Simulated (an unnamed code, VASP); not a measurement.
# H22C19O (amorphous poly(phenylene vinylene) with methanol at 400 K): VASP beside the unnamed code

Aim: how closely do two programs agree when they are given the same cell, functional and k mesh? The cell is taken from a series of runs on this material, whose earlier steps may have relaxed, scaled, displaced or heated it; both programs get it as it stands.

Calculated with the unnamed code; plane waves, with VASP 6.6.1 beside it; PBEsol.

## 1. Set-up

The cell holds 168 atoms: 76 C, 88 H and 4 O. Its edges and angles: a = 12.095 Å, b = 12.095 Å, c = 12.095 Å, α = 90.0°, β = 90.0°, γ = 90.0°. As first built, before any earlier steps moved the atoms or strained the cell (in the runner's words): 4 poly(phenylene vinylene) chains of 2 units, 4 methanol placed at random, at 1 g/cm^3; overlaps pushed apart, then 20 ps at 800 K with MMFF94 bonds, angles, torsions, charges and radii (Halgren, J. Comput. Chem. 17, 490 (1996)) in harmonic and 12-6 forms; charges of ions scaled by 0.8. Snapshot after 30 ps at 400 K and fixed volume.

## 2. VASP: single point, PBEsol

A single point takes one fixed geometry, so differences don't come from the geometry; what else differs is listed under the comparison.

Lines of VASP's logs that name or quote its potential files are left out.

Input file INCAR:

```
SYSTEM = H22C19O
PREC = Accurate
ENCUT = 600
EDIFF = 1E-06
NELM = 120
ISMEAR = 0
SIGMA = 0.05
LREAL = Auto
ALGO = Normal
GGA = PS
NBANDS = 325
LORBIT = 11
LWAVE = .FALSE.
LCHARG = .FALSE.
ISIF = 2
LASPH = .TRUE.
GGA_COMPAT = .FALSE.
EFERMI = MIDGAP
```

Input file POSCAR:

```
H22C19O
1.0
   12.0950000000      0.0000000000      0.0000000000
    0.0000000000     12.0950000000      0.0000000000
    0.0000000000      0.0000000000     12.0950000000
C H O
76 88 4
Direct
    0.9331300000      0.1262900000      0.2179600000
    0.8449000000      0.0740900000      0.2864700000
    0.7768300000      0.9912300000      0.2432900000
    0.6994200000      0.9377700000      0.3091800000
    0.6858100000      0.9655500000      0.4211400000
    0.7538900000      0.0494400000      0.4640600000
    0.8308100000      0.1025600000      0.3979500000
    0.6026500000      0.9087600000      0.4863200000
    0.5670400000      0.9380100000      0.5881300000
    0.4812500000      0.8832000000      0.6511400000
    0.4456500000      0.7746800000      0.6285900000
    0.3594400000      0.7269600000      0.6864200000
    0.3028000000      0.7862200000      0.7693500000
    0.3412900000      0.8926700000      0.7952100000
    0.4288800000      0.9395700000      0.7380700000
    0.2076700000      0.7414600000      0.8278300000
    0.1531100000      0.6481800000      0.8019100000
    0.0583700000      0.6016700000      0.8637300000
    0.4879900000      0.4932600000      0.3358700000
    0.3703200000      0.4777400000      0.3020100000
    0.3400800000      0.3940800000      0.2278800000
    0.2318700000      0.3816300000      0.1926400000
    0.1487700000      0.4526500000      0.2317800000
    0.1785400000      0.5342800000      0.3084500000
    0.2873200000      0.5467900000      0.3425900000
    0.0343400000      0.4442000000      0.1970300000
    0.9974800000      0.4020400000      0.1005500000
    0.8813100000      0.3976700000      0.0706600000
    0.7980400000      0.3858400000      0.1508500000
    0.6874300000      0.3875900000      0.1215800000
[... 132 atom lines left out ...]
    0.1461000000      0.1165800000      0.5652000000
    0.1358800000      0.2890900000      0.4817700000
    0.4124600000      0.4635600000      0.5947300000
    0.8554000000      0.1492100000      0.9298200000
    0.3899400000      0.2738300000      0.4856100000
    0.1793300000      0.2339800000      0.4411500000
```

Input file KPOINTS:

```
Automatic mesh
0
Gamma
1 1 1
0 0 0
```

Potentials, in the order of the species: C, H and O (PBE family, release 64).

Launch:

```sh
export OMP_NUM_THREADS=3
mpirun -np 1 vasp_gam
```

Numbers of over 12 decimals in the logs are rounded to 6 here.

The program printed:

```text
[banner, memory and clock lines left out]
running    1 mpi-ranks, on    1 nodes
[...]
Offloading initialized ...    1 GPUs detected
[...]
|                                                                             |
|               ----> ADVICE to this user running VASP <----                  |
|                                                                             |
|     You enforced a specific xc type in the INCAR file but a different       |
|     [... a line on the potential file left out ...]
|     I HOPE YOU KNOW WHAT YOU ARE DOING!                                     |
|                                                                             |

 LDA part: xc-table for (Slater+PW92), standard interpolation
 POSCAR, INCAR and KPOINTS ok, starting setup
[...]
entering main loop
       N       E                     dE             d eps       ncg     rms          rms(c)
DAV:   1     0.287991625334E+04    0.28799E+04   -0.22621E+05   658   0.131E+03
DAV:   2    -0.782944898325E+03   -0.36629E+04   -0.34449E+04   815   0.283E+02
DAV:   3    -0.114288569752E+04   -0.35994E+03   -0.35641E+03   812   0.887E+01
DAV:   4    -0.115235818793E+04   -0.94725E+01   -0.94404E+01   804   0.164E+01
[...]
DAV:  17    -0.105585125839E+04   -0.52019E-05   -0.15106E-05   796   0.868E-03    0.459E-03
DAV:  18    -0.105585125949E+04   -0.11024E-05   -0.37512E-06   684   0.486E-03    0.178E-03
DAV:  19    -0.105585125982E+04   -0.33215E-06   -0.12071E-06   588   0.265E-03
   1 F= -.10558513E+04 E0= -.10558513E+04  d E =0.000000E+00
```

OUTCAR, selected parts (step 2):

```text
  FREE ENERGIE OF THE ION-ELECTRON SYSTEM (eV)
  ---------------------------------------------------
  free  energy   TOTEN  =     -1055.8512598199 eV

  energy  without entropy=    -1055.8512598199  energy(sigma->0) =    -1055.85125982
```

The run ends at a pressure of 0.37 GPa, with forces up to 0.17 eV/Å.

## 3. The unnamed code: single point, PBEsol

The unnamed code runs on its default PAW (the set named soft_2) files.

The same cell, functional, mesh and smearing now go to the unnamed code, which takes its cutoff from its data sets.

Input file input.yaml:

```yaml
crystal:
  lattice:
    - [12.095, 0.0, 0.0]
    - [0.0, 12.095, 0.0]
    - [0.0, 0.0, 12.095]
  atoms:
    - { symbol: C, position: [0.93313, 0.12629, 0.21796] }
    - { symbol: C, position: [0.8449, 0.07409, 0.28647] }
    - { symbol: C, position: [0.77683, 0.99123, 0.24329] }
    - { symbol: C, position: [0.69942, 0.93777, 0.30918] }
    - { symbol: C, position: [0.68581, 0.96555, 0.42114] }
    - { symbol: C, position: [0.75389, 0.04944, 0.46406] }
    - { symbol: C, position: [0.83081, 0.10256, 0.39795] }
    - { symbol: C, position: [0.60265, 0.90876, 0.48632] }
    - { symbol: C, position: [0.56704, 0.93801, 0.58813] }
    - { symbol: C, position: [0.48125, 0.8832, 0.65114] }
    - { symbol: C, position: [0.44565, 0.77468, 0.62859] }
    - { symbol: C, position: [0.35944, 0.72696, 0.68642] }
    - { symbol: C, position: [0.3028, 0.78622, 0.76935] }
    - { symbol: C, position: [0.34129, 0.89267, 0.79521] }
    - { symbol: C, position: [0.42888, 0.93957, 0.73807] }
    - { symbol: C, position: [0.20767, 0.74146, 0.82783] }
    - { symbol: C, position: [0.15311, 0.64818, 0.80191] }
    - { symbol: C, position: [0.05837, 0.60167, 0.86373] }
    - { symbol: H, position: [0.01152, 0.08024, 0.22781] }
    - { symbol: H, position: [0.91177, 0.12589, 0.12933] }
    - { symbol: H, position: [0.95042, 0.21206, 0.24311] }
    - { symbol: H, position: [0.78513, 0.9684, 0.15597] }
    - { symbol: H, position: [0.64679, 0.87325, 0.27343] }
    - { symbol: H, position: [0.74753, 0.07217, 0.5514] }
    - { symbol: H, position: [0.88255, 0.16771, 0.43386] }
    - { symbol: H, position: [0.56353, 0.83763, 0.4455] }
    - { symbol: H, position: [0.60175, 0.01244, 0.62679] }
    - { symbol: H, position: [0.4878, 0.72601, 0.5649] }
    - { symbol: H, position: [0.3362, 0.64171, 0.66651] }
    - { symbol: H, position: [0.3006, 0.93989, 0.861] }
[... 132 atom lines left out ...]
    - { symbol: C, position: [0.14509, 0.12623, 0.47447] }
    - { symbol: O, position: [0.17933, 0.23398, 0.44115] }
    - { symbol: H, position: [0.06147, 0.10684, 0.44375] }
    - { symbol: H, position: [0.20327, 0.06669, 0.43816] }
    - { symbol: H, position: [0.1461, 0.11658, 0.5652] }
    - { symbol: H, position: [0.13588, 0.28909, 0.48177] }
kpoints:
  mp_grid: { grid: [1, 1, 1] }
hamiltonian:
  xc: pbesol
scf:
  occupations: { method: gaussian, width: 0.05 }
output:
  forces: true
  stress: true
  populations: true
  dos:
    method: { smearing: { sigma: 0.1 } }
    de: 0.1
    projected: { site_lists: { C: [C], H: [H], O: [O] } }
  eigenvalues: true
  write_density: true
  write_potential: true
  volumetric_format: npy
```

Launch:

```sh
dft run input.yaml --threads 4 --pin off --max-ram 8192MiB --backend cpu --events-out ev --progress --plain --runs-dir out
```

The program printed:

```text
Engine: dft, aarch64-unknown-linux-gnu
Pseudopotentials: kind: paw
Pseudopotential: C, paw, valence charge 4, recommended cutoff 420 eV (normal), C.paw
Pseudopotential: H, paw, valence charge 1, recommended cutoff 420 eV (normal), H.paw
Pseudopotential: O, paw, valence charge 6, recommended cutoff 420 eV (normal), O.paw
Functional definition: PBEsol
  exchange = pbesol_x
  correlation = pbesol_c
Crystal: 168 atoms, lattice volume = 1769.366 Å³
Basis set: ecut = 420 eV, 34505 PW (Γ), exchange–correlation on 162×162×162 points (8 copies of the dense FFT grid, shifted against one another)
Bands: 376, of which v1, the nominal top of the filled ones, is band 208 counted from 1 (207 counted from 0)
Symmetry: 1 space group operations
Space group: P1 (ITA 1), of the structure as read, at distance tolerance 1.2e-4 Å
k-points: 1
Non-local potential: C, projectors of the file, l = 0: 2, l = 1: 2, l = 2: 1
Non-local potential: H, projectors of the file, l = 0: 2, l = 1: 1
Non-local potential: O, projectors of the file, l = 0: 2, l = 1: 2, l = 2: 1
PAW form: soft (Blöchl's): semilocal exchange-correlation on the pseudo side does not see the compensation charge
PAW frozen core: C, regenerated for the run's functional, and the local potential with it (the file was generated under x = pbe(κ = 0.804, μ = 0.219515), c = pbe(β = 0.066725))
PAW frozen core: O, regenerated for the run's functional, and the local potential with it (the file was generated under x = pbe(κ = 0.804, μ = 0.219515), c = pbe(β = 0.066725))
PAW one-centre angular grid: C, 110 points (default); XC on 64 Gauss nodes
PAW one-centre angular grid: H, 110 points (default); XC on 64 Gauss nodes
PAW one-centre angular grid: O, 110 points (default); XC on 64 Gauss nodes
Initial density: superposition of atomic densities (neutral atoms: chi_scale 0, normalization atom), corrected by the library's trained network
Initial wavefunctions: pseudopotential atomic-orbital guess
Functional: x = pbesol(κ = 0.804, μ = 0.123457), c = pbesol(β = 0.046)
SCF iter   1: F=—  HF=-22370.610348 eV  |F-HF|=—  |Δ(HF+E_count)|=         —  Δρ=4.85e-3  dr2=4.84e-1  ethr=1.77e-3  ⟨swp⟩=5.0  Hψ=1550  notcnv=0  defer=144
preconditioner: auto → Resta (q_TF=auto, 2.143 Å⁻¹)  ε∞=2.4  [insulator: Δε(μ)=2.278 eV  Ē_g=14.847 eV  σ=0.050 eV  W_gap=1.00  n_scr=304 (ndim 8)  ℏωp=17.9 eV  f_vac=0.207  D(μ)=0.00/eV (n_scr^D=0)  ε∞_Penn≈2.4]
SCF iter   2: F=—  HF=-22370.546790 eV  |F-HF|=—  |Δ(HF+E_count)|=   6.36e-2  Δρ=2.22e-3  dr2=8.25e-2  ethr=1.16e-4  ⟨swp⟩=2.0  Hψ=643  notcnv=0  defer=163
SCF iter   3: F=—  HF=-22370.559316 eV  |F-HF|=—  |Δ(HF+E_count)|=   1.25e-2  Δρ=8.76e-4  dr2=1.80e-2  ethr=1.98e-5  ⟨swp⟩=2.0  Hψ=418  notcnv=0  defer=163
SCF iter   4: F=—  HF=-22370.564068 eV  |F-HF|=—  |Δ(HF+E_count)|=   4.75e-3  Δρ=2.72e-4  dr2=2.13e-3  ethr=4.34e-6  ⟨swp⟩=2.0  Hψ=420  notcnv=0  defer=163
SCF iter   5: F=—  HF=-22370.565766 eV  |F-HF|=—  |Δ(HF+E_count)|=   1.70e-3  Δρ=1.17e-4  dr2=4.07e-4  ethr=5.11e-7  ⟨swp⟩=2.0  Hψ=418  notcnv=0  defer=163
SCF iter   6: F=—  HF=-22370.566181 eV  |F-HF|=—  |Δ(HF+E_count)|=   4.15e-4  Δρ=4.55e-5  dr2=5.61e-5  ethr=9.78e-8  ⟨swp⟩=2.0  Hψ=407  notcnv=0  defer=163
SCF iter   7: F=—  HF=-22370.568717 eV  |F-HF|=—  |Δ(HF+E_count)|=   2.54e-3  Δρ=1.95e-5  dr2=8.40e-6  ethr=1.35e-8  ⟨swp⟩=2.0  Hψ=420  notcnv=0  defer=163
SCF iter   8: F=—  HF=-22370.568723 eV  |F-HF|=—  |Δ(HF+E_count)|=   6.19e-6  Δρ=5.93e-6  dr2=7.01e-7  ethr=2.02e-9  ⟨swp⟩=2.0  Hψ=420  notcnv=0  defer=163
SCF iter   9: F=—  HF=-22370.568724 eV  |F-HF|=—  |Δ(HF+E_count)|=   1.02e-6  Δρ=2.74e-6  dr2=1.60e-7  ethr=1.69e-10  ⟨swp⟩=2.0  Hψ=420  notcnv=0  defer=163
SCF iter  10: F=-22370.568724 eV  HF=-22370.568724 eV  |F-HF|=1.59e-8  |Δ(HF+E_count)|=   1.24e-7  Δρ=8.87e-7  dr2=1.62e-8  ethr=2.40e-11  ⟨swp⟩=21.0  Hψ=3535  notcnv=0
SCF 1 converged in 10 iterations: F = -22370.568724 eV  dr2 = 1.62e-8
  greatest PAW one-centre occupation: 0.863 electrons in one spin orbital (limit 2), on the O atom at site 151 (counted from 0), in its partial waves of l = 0
[...]
atom 150  H     -0.00334988     0.00756734     0.00352792
  atom 151  C      0.02861676    -0.00522971    -0.00086784
  atom 152  O     -0.02715154     0.00079220    -0.00018737
  atom 153  H     -0.00770464     0.00007398     0.00487714
  atom 154  H     -0.00626956     0.00345340    -0.00257227
  atom 155  H      0.00131111    -0.00022488    -0.00085758
  atom 156  H      0.01203875     0.00155541    -0.00041697
  atom 157  C      0.00625727    -0.03618134     0.00708517
  atom 158  O      0.01471701     0.02070735    -0.00843772
  atom 159  H     -0.00608902     0.00254282     0.00537650
  atom 160  H     -0.00478044     0.01130959     0.00216437
  atom 161  H      0.00542248     0.00355408    -0.00148198
  atom 162  H     -0.02535225    -0.00746050    -0.01226839
  atom 163  C      0.00149329     0.02022301     0.00112387
  atom 164  O      0.01444272     0.00055600    -0.00894048
  atom 165  H     -0.01447851    -0.01082865    -0.01068530
  atom 166  H      0.00542427    -0.02063869    -0.00850694
  atom 167  H      0.00530694    -0.00457575     0.02279456
  atom 168  H     -0.01080448     0.01527932     0.00807621
  max |Σ_I F_I| component: 9.78e-5 eV/Å
--- Stress (GPa, compression-positive) ---
        0.332533      -0.003274       0.046208
       -0.003274       0.200701      -0.140516
        0.046208      -0.140517       0.329516
  P = ⅓ Tr σ = 0.2876 GPa (2.876 kbar)
--- Band table (eV) ---
  k-point 0: bands = [... 204 lower, 0.0093, 0.0207, 0.0978, 0.1954, 2.3650, 2.4163, 2.5444, 2.6905, ... 164 higher]
--- Löwdin populations: 168 sites ---
  site symbol       q [e]
     0      C      4.4734
     1      C      3.9284
     2      C      4.1492
     3      C      4.1439
     4      C      3.9723
     5      C      4.1307
     6      C      4.1357
     7      C      4.1438
     8      C      4.1309
     9      C      3.9634
    10      C      4.1416
    11      C      4.1355
    12      C      3.9690
    13      C      4.1354
    14      C      4.1300
    15      C      4.1668
    16      C      4.0832
    17      C      4.4623
    18      H      0.8044
    19      H      0.8019
    20      H      0.8007
    21      H      0.8134
    22      H      0.8145
    23      H      0.8090
[...]
160      H      0.8081
   161      H      0.6245
   162      C      4.2390
   163      O      6.4733
   164      H      0.8149
   165      H      0.7946
   166      H      0.8138
   167      H      0.6017
  spilling = 0.011627 (of n_electrons = 416.000000)
```

Wall time 30 s (4 threads of Arm Neoverse V2, shared host); peak memory 2.1 GiB.

Reading the cycles: dr2 is the Hartree energy of the density residual (eV), the measure of convergence; HF is the Harris–Foulkes estimate of the energy, which meets the free energy F at convergence.

## 4. Differences

Known differences besides the potentials themselves: the cutoff is 420 eV in the unnamed code and 600 eV in VASP (PREC = Accurate, projectors in real space); the unnamed code makes its cores anew for this functional, VASP keeps those of its PBE data sets. Total energies have different zeros and are not compared.

The two programs side by side:

| quantity | unnamed code | VASP | difference |
| --- | --- | --- | --- |
| pressure (GPa) | 0.29 | 0.37 | -0.08 |
| gap on the k mesh (eV) | 2.170 | 2.170 | 0.000 |

Forces on 8 of the 168 atoms, those with the largest forces and the largest differences (eV/Å; atoms numbered as in POSCAR):

```csv
atom,"unnamed code x, y, z","VASP x, y, z"
C73,"0.005, -0.030, 0.000","0.146, -0.004, 0.046"
C74,"0.029, -0.005, -0.001","-0.087, -0.080, -0.025"
C75,"0.006, -0.036, 0.007","0.066, -0.132, 0.093"
H156,"0.012, 0.002, 0.000","0.036, 0.117, 0.032"
H160,"-0.025, -0.007, -0.012","-0.125, 0.000, -0.069"
H164,"-0.011, 0.015, 0.008","-0.058, 0.118, 0.044"
O167,"0.015, 0.021, -0.008","0.029, 0.146, -0.057"
O168,"0.014, 0.001, -0.009","0.113, 0.062, -0.060"
```

The forces differ by 26 meV/Å r.m.s., where the r.m.s. force is 0.007 eV/Å in the unnamed code and 0.027 eV/Å in VASP: the atoms lie near their places of rest in the unnamed code, so a percentage would say little (all taken over all components). A gap on the mesh is an upper bound, since the band edges may lie between its points.

## 5. Outcome

```yaml
r_m_s_force_difference_single_point_pbesol: 26 meV/Å
```

**Reading.** The r.m.s. force difference is 26 meV/Å (single point, PBEsol), beyond the 12 meV/Å picked in this series as the mark of a large difference. What causes the difference of the single point, PBEsol pair stays open here. Such differences can come from data sets, numerical settings and the points named under the comparisons, not from the functional's error against experiment.

[Lines on the potential files, build, host, timing and source positions are cut from VASP's logs without a mark.]

[Logs are printed without paths, hosts, clocks, repeated set-up lines and the standing remarks that a program may print on its own settings, such as how far it seeks lower states.]

[Hosts, paths, dates, database ids (printed as entryN), source tags and the programs' standing remarks are cut or masked in the printed files.]

[VASP runs that did not converge can be left out without a line of their own.]

[The MMFF94 radii named for the starting cell were scaled by 0.96; in molecules described by MMFF94, hydrogen bound to N, O or S took a small fixed 12-6 site in their place.]
